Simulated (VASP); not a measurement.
# A VASP study of CuCl (Nantokite) (PBE + D3(BJ)): structure first, properties next

Aim: relax CuCl (Nantokite), then compute properties on the relaxed cell. The steps: relaxing cell and atoms (PBE + D3(BJ)), second relaxation, density, ELF and potential (PBE + D3(BJ)), bands along the symmetry lines (PBE + D3(BJ)), total and projected DOS (PBE + D3(BJ)), zone-centre phonons (PBE + D3(BJ)), optical spectrum (PBE + D3(BJ)) and band structure (PBE + D3(BJ)), changed input. The start is a cell from a database of measured crystal structures.

Program: VASP 6.6.1. Level of theory: PBE with D3(BJ); plane waves and PAW (Cu, Cl). Results are calculated unless marked as measured.

Most raw output is cut from this account.

The database entry behind the starting cell differs from later determinations by our own check (0.1 to 0.3 % short, probably kX units), so it need not match the best structure at ambient conditions.

## (1) The structure

Before any relaxation, the start is as follows. The structure is cubic, space group F-43m (No. 216). The conventional cell has a = 5.406 Å, b = 5.406 Å, c = 5.406 Å, α = 90.00°, β = 90.00°, γ = 90.00°. Cu has 4 Cl at 2.34 Å nearest. Cl has 4 Cu at 2.34 Å nearest. Farther neighbours and most contacts between anions are not listed.

Structure file:

```xyz
2
Lattice="0.0000 2.7029 2.7029 2.7029 0.0000 2.7029 2.7029 2.7029 0.0000" Properties=species:S:1:pos:R:3 pbc="T T T"
Cu    0.0000    0.0000    0.0000
Cl    1.3514    1.3514    1.3514
```

## (2) Relaxing cell and atoms (PBE + D3(BJ))

The start need not lie at this functional's minimum. ISIF = 3 frees volume, shape and positions, and EDIFFG sets the threshold on forces and stress at which the search stops. PBE, the usual starting point, adds the gradient of the density. A dispersion term adds the long-range attraction that semilocal functionals lack. D3 with Becke-Johnson damping keeps a finite attraction at short range.

INCAR reads:

```
SYSTEM = CuCl
PREC = Accurate
ENCUT = 400
EDIFF = 1E-06
NELM = 100
ISMEAR = 0
SIGMA = 0.05
LREAL = .FALSE.
ALGO = Normal
GGA = PE
IVDW = 12
NBANDS = 15
LASPH = .TRUE.
LORBIT = 11
LWAVE = .FALSE.
LCHARG = .FALSE.
KPAR = 2
IBRION = 2
NSW = 60
ISIF = 3
EDIFFG = -0.01
```

POSCAR reads:

```
CuCl
1.0
    0.0000000000      2.7028500000      2.7028500000
    2.7028500000      0.0000000000      2.7028500000
    2.7028500000      2.7028500000      0.0000000000
Cu Cl
1 1
Direct
    0.0000000000      0.0000000000      0.0000000000
    0.2500000000      0.2500000000      0.2500000000
```

KPOINTS reads:

```
Automatic mesh
0
Gamma
7 7 7
0 0 0
```

Potentials, in the order of the species: Cu and Cl (PBE family, release 64).

Started as:

```sh
> mpirun -np 2 vasp_std
```

The job ended after 18 s (2 MPI ranks of Intel Xeon Platinum 8259CL at 2.50GHz (Skylake/Cascade Lake), shared host; peak memory 0.31 GiB; 30 s of CPU time).

The gap is read on the k-mesh alone, so it is an upper bound where the band edges lie off the mesh. The run keeps the 24 symmetry operations of its start, so it cannot find a distortion of lower symmetry.

Step by step:

```
step  energy less that of the first step (eV)  largest force (eV/Å)  pressure (GPa)  volume (Å³)
   1                                   0.0000                0.0000           -2.20        39.49
   2                                  -0.0116                0.0000           -0.13        37.96
   3                                  -0.0116                0.0000           -0.02        37.88
```

| conventional cell, symmetrised | before | after | change |
| --- | --- | --- | --- |
| a (Å) | 5.406 | 5.331 | -1.4 % |
| b (Å) | 5.406 | 5.331 | -1.4 % |
| c (Å) | 5.406 | 5.331 | -1.4 % |
| volume (Å³/atom) | 19.75 | 18.94 | -4.1 % |

The relaxed structure:

```cif
data_structure
_symmetry_space_group_name_H-M 'P 1'
_symmetry_Int_Tables_number 1
_cell_length_a 3.7698
_cell_length_b 3.7698
_cell_length_c 3.7698
_cell_angle_alpha 60.000
_cell_angle_beta 60.000
_cell_angle_gamma 60.000
_cell_volume 37.88
loop_
_atom_site_label
_atom_site_type_symbol
_atom_site_fract_x
_atom_site_fract_y
_atom_site_fract_z
_atom_site_occupancy
Cu1 Cu 0.00000 0.00000 0.00000 1
Cl2 Cl 0.25000 0.25000 0.25000 1
```

This step gave:

```yaml
electrons: 18
bands: 15
irreducible_k_points: 20
symmetry_operations: 24
free_energy_toten: -6.914 eV
fermi_energy: 4.601 eV
pressure: -0.01512 GPa
metallic: no
valence_top_at_k: 0, 0, 0
conduction_bottom_at_k: 0, 0, 0
least_direct_gap_at_k: 0, 0, 0
scf_cycles_over_all_ionic_steps: 30
gap_on_the_k_mesh: 0.6291 eV
least_direct_gap_on_the_k_mesh: 0.6291 eV
```

It ends with forces that vanish by symmetry and a pressure of -0.02 GPa. The volume lies -4.1 % from that of the database's start, which holds the thermal and zero-point expansion of its experiment.

## (3) Second relaxation

A relaxation keeps the plane waves of the cell it began with, so it is repeated from the new cell, on a basis made for it.

INCAR is that of step 2.

POSCAR reads:

```
CuCl
1.0
    0.0000000000      2.6656685603      2.6656685603
    2.6656685603      0.0000000000      2.6656685603
    2.6656685603      2.6656685603      0.0000000000
Cu Cl
1 1
Direct
    0.0000000000      0.0000000000      0.0000000000
    0.2500000000      0.2500000000      0.2500000000
```

KPOINTS is that of step 2.

Started as:

```sh
> mpirun -np 2 vasp_std
```

The job ended after 8.2 s (2 MPI ranks; peak memory 0.29 GiB).

Little changed from the start: no atom moved by 0.005 Å and no cell edge by 0.1 %.

This step gave:

* free energy (TOTEN): -6.910 eV
* pressure: -0.0124 GPa
* SCF cycles over all ionic steps: 13
* gap on the k-mesh: 0.6279 eV
* least direct gap on the k-mesh: 0.6279 eV

It ends with forces that vanish by symmetry and a pressure of -0.01 GPa. The volume moved by under 0.01 %: the run met its threshold at the first step.

## (4) Density, ELF and potential (PBE + D3(BJ))

The relaxed cell gets a fresh self-consistent run, on a basis set for its own volume, to fix the density and to check the remaining stress.

INCAR: that of step 3 with these lines changed.

```diff
@@ -15,7 +15,5 @@
 LWAVE = .FALSE.
-LCHARG = .FALSE.
-KPAR = 2
-IBRION = 2
-NSW = 60
-ISIF = 3
-EDIFFG = -0.01
+LCHARG = .TRUE.
+ISIF = 2
+LELF = .TRUE.
+LVHAR = .TRUE.
```

POSCAR is that of step 3.

KPOINTS is that of step 3.

Started as:

```sh
> mpirun -np 2 vasp_std
```

Wall time 8.4 s (2 MPI ranks); peak memory 0.26 GiB.

This step gave:

- SCF cycles: 13
- bands: 16
- Fermi energy: 4.549 eV
- pressure: -0.005701 GPa

Valence electrons inside each PAW sphere by angular momentum. Sphere charges, by row:

```csv
atom,s (e),p (e),d (e),tot (e)
Cu1,0.29,0.281,9.384,9.955
Cl2,1.585,3.512,0,5.098
```

ELF in the ac plane of a cell with a along [110], b along [-110] and c along [001] of the cube at fractional y = 0.000, with atoms of Cu and Cl within 0.2 Å of it. It is the smooth field of the valence electrons, not physical close to the nuclei.

Ten even steps from '_' (0.00) to '@' (0.85), each cell a mean:
```
____..--##%%##--..______..::++%%%%++::..__
....--##@@@@@@##::........++@@@@@@@@++....
..::**@@@@##@@@@**::....--%%@@####@@%%--..
..::##@@%%++%%@@##::....++@@@@****@@@@++..
__::##@@@@%%@@@@**::__..==%%@@@@@@@@%%==..
__..==##@@@@@@##==..____::**%%@@@@%%**::__
____..--++**++--..________::==****==::____
________......______________........______
__________________________________________
__________________________________________
......__________..........____________....
........______..............________......
__..::..____....::..____......____......__
____....::--::....______....::----::....__
```
Columns run along a (7.5 Å), rows up along c (5.3 Å), edges of the conventional cell, whose origin can differ from the input's. Atoms in or near the plane, at fractional coordinates: Cu at (0.50, 0.00), Cu at (0.00, 0.00), Cl at (0.75, 0.75), Cl at (0.25, 0.75).

Electrostatic potential energy in the ac plane of a cell with a along [110], b along [-110] and c along [001] of the cube at fractional y = 0.000, with atoms of Cu and Cl within 0.2 Å of it. With pseudopotentials it is smooth inside the atoms' cores, unlike the true potential.

Ten even steps from '_' (-81 eV) to '@' (4 eV), each cell a mean:
```
==++##@@@@@@@@@@##++====**%%@@@@@@@@%%**==
**##%%%%**==**%%%%##****%%@@##++++##@@%%**
@@@@@@**..__..**@@@@@@@@@@%%--____--%%@@@@
@@@@@@++______++@@@@@@@@@@%%::____::%%@@@@
@@@@@@##--..--##@@@@@@@@@@@@++....++@@@@@@
@@@@@@@@%%##%%@@@@@@@@@@@@@@%%####%%@@@@@@
@@@@@@@@@@@@@@@@@@@@@@@@@@@@@@@@@@@@@@@@@@
@@@@@@@@@@@@@@@@@@@@@@@@@@@@@@@@@@@@@@@@@@
@@@@@@@@@@@@@@@@@@@@@@@@@@@@@@@@@@@@@@@@@@
@@@@@@@@@@@@@@@@@@@@@@@@@@@@@@@@@@@@@@@@@@
@@@@@@@@@@@@@@@@@@@@@@@@@@@@@@@@@@@@@@@@@@
##%%@@@@@@@@@@@@@@%%##%%@@@@@@@@@@@@@@@@%%
++**%%@@@@@@@@@@%%**++++##@@@@@@@@@@@@##++
--++##@@@@@@@@@@##==--==**%%@@@@@@@@%%**==
```
Columns run along a (7.5 Å; values clipped at the 3rd and 97th percentile), rows up along c (5.3 Å), edges of the conventional cell, whose origin can differ from the input's. Atoms in or near the plane, at fractional coordinates: Cu at (0.50, 0.00), Cu at (0.00, 0.00), Cl at (0.75, 0.75), Cl at (0.25, 0.75).

Valence density in the ac plane of a cell with a along [110], b along [-110] and c along [001] of the cube at fractional y = 0.000, with atoms of Cu and Cl within 0.2 Å of it. It is the smooth field of the valence electrons, not physical close to the nuclei.

Values in e/Å³, 8 rows by 16 columns, each cell a mean:
```
 7  2  0  1  1  1  1  5  7  2  0  1  1  1  1  5
 0  0  1  1  1  1  0  0  0  0  1  1  1  1  0  0
 0  0  1  1  1  1  0  0  0  0  1  1  1  1  0  0
 0  0  0  0  0  0  0  0  0  0  0  0  0  0  0  0
 0  0  0  0  0  0  0  0  0  0  0  0  0  0  0  0
 0  0  0  0  0  0  0  0  0  0  0  0  0  0  0  0
 1  0  0  0  0  0  0  0  1  0  0  0  0  0  0  0
10  2  0  0  0  0  1  8 10  2  0  0  0  0  1  8
```
Columns run along a (7.5 Å), rows up along c (5.3 Å), edges of the conventional cell, whose origin can differ from the input's. Atoms in or near the plane, at fractional coordinates: Cu at (0.50, 0.00), Cu at (0.00, 0.00), Cl at (0.75, 0.75), Cl at (0.25, 0.75).

In this run the pressure is -0.01 GPa, small enough to go on.

## (5) Bands along the symmetry lines (PBE + D3(BJ))

The mesh alone shows little of the dispersion and can miss band extrema, so KPOINTS_OPT adds a path through the symmetry points after the self-consistent cycle.

INCAR reads:

```
SYSTEM = CuCl
PREC = Accurate
ENCUT = 400
EDIFF = 1E-06
NELM = 100
ISMEAR = 0
SIGMA = 0.05
LREAL = .FALSE.
ALGO = Normal
GGA = PE
IVDW = 12
NBANDS = 21
LASPH = .TRUE.
LORBIT = 11
LWAVE = .FALSE.
LCHARG = .FALSE.
KPAR = 2
```

POSCAR is that of step 4.

KPOINTS is that of step 4.

KPOINTS_OPT reads:

```
Line mode
16
Line-mode
Reciprocal
  0.00000000   0.00000000   0.00000000 GAMMA
  0.50000000   0.00000000   0.50000000 X

  0.50000000   0.00000000   0.50000000 X
  0.50000000   0.25000000   0.75000000 W

  0.50000000   0.25000000   0.75000000 W
  0.37500000   0.37500000   0.75000000 K

  0.37500000   0.37500000   0.75000000 K
  0.00000000   0.00000000   0.00000000 GAMMA

  0.00000000   0.00000000   0.00000000 GAMMA
  0.50000000   0.50000000   0.50000000 L

  0.50000000   0.50000000   0.50000000 L
  0.62500000   0.25000000   0.62500000 U

  0.62500000   0.25000000   0.62500000 U
  0.50000000   0.25000000   0.75000000 W

  0.50000000   0.25000000   0.75000000 W
  0.50000000   0.50000000   0.50000000 L

  0.50000000   0.50000000   0.50000000 L
  0.37500000   0.37500000   0.75000000 K

  0.62500000   0.25000000   0.62500000 U
  0.50000000   0.00000000   0.50000000 X
```

Started as:

```sh
> mpirun -np 2 vasp_std
```

It took 39 s on 2 MPI ranks; peak memory 0.31 GiB.

This step gave:

| Item | Value |
| --- | --- |
| SCF cycles | 12 |
| bands | 21 |
| Fermi energy | 4.665 eV |
| pressure | -0.08290 GPa |
| least gap on mesh and path | 0.6273 eV |
| least direct gap on mesh and path | 0.6275 eV |

Electronic bands along the path, in eV, zero at the valence-band top; v1 is the highest filled band, c1 the lowest empty one:

| point | v4 | v3 | v2 | v1 | c1 | c2 | c3 | c4 |
| --- | --- | --- | --- | --- | --- | --- | --- | --- |
| Γ | -1.63 | 0.00 | 0.00 | 0.00 | 0.63 | 6.74 | 6.74 | 6.74 |
| 0.53 of the way | -1.52 | -0.74 | -0.73 | -0.73 | 3.09 | 4.91 | 8.39 | 8.55 |
| X | -1.51 | -1.43 | -1.22 | -1.22 | 3.41 | 4.56 | 9.01 | 11.30 |
| 0.47 of the way | -1.64 | -1.44 | -1.22 | -1.01 | 3.97 | 4.90 | 8.55 | 9.47 |
| W | -1.73 | -1.44 | -1.22 | -0.87 | 5.08 | 5.45 | 7.55 | 7.87 |
| 0.53 of the way | -1.64 | -1.45 | -1.19 | -0.90 | 4.59 | 5.32 | 7.86 | 8.61 |
| K | -1.55 | -1.47 | -1.12 | -0.97 | 4.23 | 5.28 | 8.22 | 9.36 |
| 0.47 of the way | -1.56 | -1.08 | -0.86 | -0.32 | 3.37 | 6.06 | 6.63 | 7.67 |
| Γ | -1.63 | 0.00 | 0.00 | 0.00 | 0.63 | 6.74 | 6.74 | 6.74 |
| 0.53 of the way | -1.64 | -0.98 | -0.31 | -0.31 | 2.43 | 6.13 | 7.29 | 7.29 |
| L | -1.55 | -1.49 | -0.62 | -0.62 | 2.98 | 6.99 | 7.19 | 7.19 |
| 0.53 of the way | -1.58 | -1.44 | -0.94 | -0.75 | 4.08 | 5.70 | 7.48 | 8.03 |
| U | -1.55 | -1.47 | -1.12 | -0.97 | 4.23 | 5.28 | 8.22 | 9.36 |
| 0.47 of the way | -1.64 | -1.45 | -1.19 | -0.90 | 4.59 | 5.32 | 7.86 | 8.61 |
| W | -1.73 | -1.44 | -1.22 | -0.87 | 5.08 | 5.45 | 7.55 | 7.87 |
| 0.53 of the way | -1.60 | -1.44 | -0.96 | -0.74 | 4.17 | 5.70 | 7.18 | 8.27 |
| L | -1.55 | -1.49 | -0.62 | -0.62 | 2.98 | 6.99 | 7.19 | 7.19 |
| 0.47 of the way | -1.58 | -1.45 | -0.88 | -0.73 | 3.90 | 5.85 | 7.46 | 7.85 |
| K | -1.55 | -1.47 | -1.12 | -0.97 | 4.23 | 5.28 | 8.22 | 9.36 |
| jump to U | -1.55 | -1.47 | -1.12 | -0.97 | 4.23 | 5.28 | 8.22 | 9.36 |
| 0.47 of the way | -1.55 | -1.48 | -1.14 | -1.13 | 3.74 | 4.80 | 8.71 | 10.39 |
| X | -1.51 | -1.43 | -1.22 | -1.22 | 3.41 | 4.56 | 9.01 | 11.30 |

Of the projections kept (Cu, Cl), the largest for each band there; the rest of the weight can lie on other orbitals:

```
point       v4       v3       v2       v1       c1       c2       c3       c4
    Γ  Cu 1.00  Cu 0.79  Cu 0.79  Cu 0.79  Cu 0.59  Cu 1.00  Cu 1.00  Cu 1.00
    X  Cu 0.98  Cu 1.00  Cu 0.96  Cu 0.96  Cu 0.86  Cu 0.84  Cl 0.72  Cu 0.61
    W  Cu 0.99  Cu 1.00  Cu 0.99  Cu 0.94  Cu 0.60  Cu 0.63  Cu 0.78  Cu 0.54
    K  Cu 1.00  Cu 0.98  Cu 0.98  Cu 0.94  Cu 0.84  Cu 0.60  Cl 0.64  Cu 0.69
    Γ  Cu 1.00  Cu 0.79  Cu 0.79  Cu 0.79  Cu 0.59  Cu 1.00  Cu 1.00  Cu 1.00
    L  Cu 1.00  Cu 0.99  Cu 0.86  Cu 0.86  Cu 0.76  Cl 0.72  Cu 0.95  Cu 0.95
```

The path finds the gap of the mesh within 0.02 eV, so the mesh comes close to both band edges.

## (6) Total and projected DOS (PBE + D3(BJ))

A density of states needs more k-points than a total energy; ISMEAR = -5 takes tetrahedra, and LORBIT projects the states on the PAW spheres. The mesh is finer than in the run before.

INCAR: that of step 5 with these lines changed.

```diff
@@ -5,3 +5,3 @@
 NELM = 100
-ISMEAR = 0
+ISMEAR = -5
 SIGMA = 0.05
@@ -17 +17,2 @@
 KPAR = 2
+NEDOS = 2001
```

POSCAR is that of step 5.

KPOINTS reads:

```
Automatic mesh
0
Gamma
11 11 11
0 0 0
```

Started as:

```sh
> mpirun -np 2 vasp_std
```

The job ended after 19 s (2 MPI ranks; peak memory 0.32 GiB; 32 s of CPU time).

Numbers from this step:

```yaml
irreducible_k_points: 56
free_energy_toten: -6.911 eV
fermi_energy: 4.354 eV
pressure: -0.09273 GPa
gap_on_the_k_mesh: 0.6281 eV
least_direct_gap_on_the_k_mesh: 0.6281 eV
```

The density of states has structure finer than the step of the table below, so its rows give means over 1 eV, whole bins alone (the curve runs from -12.0 to 8.55 eV). Peaks (eV: height): total -5.2: 16.3, -1.8: 9.85, -1.6: 13.2, -1.4: 9.13; Cu d -1.8: 8.47, -1.6: 12.2, -1.4: 8.15, -1.1: 5.64; Cl p -6.5: 2.36, -5.2: 8.88; Cu s -6.5: 0.543, 5.3: 0.414, 7.2: 0.085; Cu p -5.2: 0.492, -0.8: 0.0872, 6.0: 0.168, 7.2: 0.660.

States under -12.0 eV and over 8.5 eV are left out. Table of density of states by energy, zero at the valence-band top; means over each step; values in states/eV/cell:

```
energy (eV)   total     Cu d     Cl p     Cu s     Cu p
         -8       0        0        0        0        0
         -7   0.998   0.0283    0.468    0.109   0.0182
         -6    1.86    0.137    0.933    0.108   0.0540
         -5    3.13    0.472     1.72  0.00955    0.111
         -4       0        0        0        0        0
         -3       0        0        0        0        0
         -2    3.86     3.50   0.0121  0.00650  0.00777
         -1    5.41     4.67    0.281   0.0255   0.0531
          0   0.719    0.555    0.105  0.00273  0.00857
          1  0.0277   7.9e-4  0.00268  0.00591   2.8e-4
          2   0.134  0.00194   0.0177   0.0277  0.00296
          3   0.480  0.00826   0.0555    0.106   0.0179
          4    1.06   0.0616    0.104    0.181   0.0669
          5    1.26   0.0793    0.168    0.258   0.0654
          6   0.993   0.0553    0.116   0.0643    0.115
          7    1.83   0.0749    0.142   0.0410    0.293
          8    1.24   0.0554    0.108   0.0142    0.201
```

The gap on this mesh is 0.63 eV. In the top eV of the valence band the largest shares in the PAW spheres are Cu d 82 % and Cl p 10 %. The rest lies in smaller channels or between the spheres.

## (7) Zone-centre phonons (PBE + D3(BJ))

Zone-centre modes test whether the atoms sit at a minimum within this cell. IBRION = 6 takes the force constants from differences of forces between displaced cells, so the forces must be tight.

INCAR reads:

```
SYSTEM = CuCl
PREC = Accurate
ENCUT = 400
EDIFF = 1E-08
NELM = 100
ISMEAR = 0
SIGMA = 0.05
LREAL = .FALSE.
ALGO = Normal
GGA = PE
IVDW = 12
NBANDS = 15
LASPH = .TRUE.
LORBIT = 11
LWAVE = .FALSE.
LCHARG = .FALSE.
KPAR = 2
IBRION = 6
NFREE = 2
POTIM = 0.015
ISIF = 2
NSW = 1
```

POSCAR is that of step 6.

KPOINTS reads:

```
Automatic mesh
0
Gamma
7 7 7
0 0 0
```

Started as:

```sh
> mpirun -np 2 vasp_std
```

Elapsed: 57 s, on 2 MPI ranks; peak memory 0.35 GiB.

The last energy, forces, stress and levels in OUTCAR belong to the last displaced cell, not to the cell of POSCAR.

Numbers from this step:

```yaml
bands: 15
irreducible_k_points: 20
pressure_of_the_cell: -0.008339 GPa
largest_force_of_the_cell: 0 eV/Å
```

Transverse limit, no LO-TO splitting. Modes at Γ, with each element's share of the kinetic energy:

```
mode  frequency (cm⁻¹)  symmetry  Cu %  Cl %
   1              -0.5  acoustic    64    36
   2              -0.5  acoustic    64    36
   3              -0.5  acoustic    64    36
   4             163.4        T2    36    64
   5             163.4        T2    36    64
   6             163.4        T2    36    64
```

Displacements in mode 5 (163.4 cm⁻¹), the largest set to 1:
```
Cu1  0.00  0.56  0.00
Cl2  0.00 -1.00  0.00
```

The three acoustic modes lie within 0.5 cm⁻¹ of zero, and all others are real. By the characters of their eigenvectors the optical modes sort into (cm⁻¹) Raman active: T2 163; infrared active: T2 163.

[end of part 1 of 2]

[Lines on the potential files, build, host, timing and source positions are cut from VASP's logs without a mark.]

[Logs are printed without paths, hosts, clocks, repeated set-up lines and the standing remarks that a program may print on its own settings, such as how far it seeks lower states.]

[Hosts, paths, dates, database ids (printed as entryN), source tags and the programs' standing remarks are cut or masked in the printed files.]

[A measured line is paired with the nearest computed mode of its activity, which favours agreement.]

[In band tables of VASP the shares of atoms and orbitals are scaled to a sum of 1 inside the atoms' spheres.]
